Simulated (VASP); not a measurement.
Wanted: the native input for a VASP 6.6.1 run.

```yaml
Task: single point
Functional: LDA
Potentials_or_basis: VASP PAW LDA potentials, release 64 (Ca_sv, Cu, O)
Cutoff: 520 eV
k_mesh: 8 × 4 × 4
Occupations: gaussian, width 0.02 eV
Spin: no spin polarisation
Dipole_correction: no
Further_INCAR_settings: ALGO = Normal; EDIFF = 1e-06; NBANDS = 61
```

The structure of Ca2CuO3 lies in POSCAR:

```
Ca2CuO3
1.0
    3.2620000000      0.0000000000      0.0000000000
    0.0000000000      7.5160000000      0.0000000000
    1.6310000000      1.8790000000      6.1440000000
Ca Cu O
4 2 6
Direct
    0.6500000000      0.0750000000      0.7000000000
    0.6500000000      0.5750000000      0.7000000000
    0.3500000000      0.4250000000      0.3000000000
    0.3500000000      0.9250000000      0.3000000000
    0.0000000000      0.2500000000      0.0000000000
    0.0000000000      0.7500000000      0.0000000000
    0.8400000000      0.1700000000      0.3200000000
    0.8400000000      0.6700000000      0.3200000000
    0.1600000000      0.3300000000      0.6800000000
    0.1600000000      0.8300000000      0.6800000000
    0.0000000000      0.0000000000      0.0000000000
    0.0000000000      0.5000000000      0.0000000000
```

One way to write it, as run:

INCAR

```
SYSTEM = Ca2CuO3
PREC = Accurate
ENCUT = 520
EDIFF = 1E-6
ISMEAR = 0
SIGMA = 0.02
LREAL = .FALSE.
LASPH = .TRUE.
NELM = 100
ALGO = Normal
ISIF = 2
LWAVE = .FALSE.
LCHARG = .FALSE.
NBANDS = 61
```

KPOINTS

```
regular mesh
0
G
  8 4 4
  0 0 0
```

Potentials or basis: VASP PAW LDA potentials, release 64 (Ca_sv, Cu, O).

Command:

```sh
$ cat potpaw_LDA.64/Ca_sv/POTCAR potpaw_LDA.64/Cu/POTCAR potpaw_LDA.64/O/POTCAR > POTCAR
$ mpirun -np 1 vasp_std > vasp.out
```

It gave:

```
Pressure               : -7.7 GPa
Largest force          : 0.138 eV/Å
Band gap on the k mesh : none (metal or under the smearing width)
```

Caveat: the run has no spin polarisation; semilocal functionals often make such compounds metallic where correlation or magnetic order opens a gap, which also shifts bond lengths.

Run time: 6.8 min on 1 thread of Intel(R) Xeon(R) 6975P-C (Granite Rapids), on a shared host, peak memory 0.49 GiB.
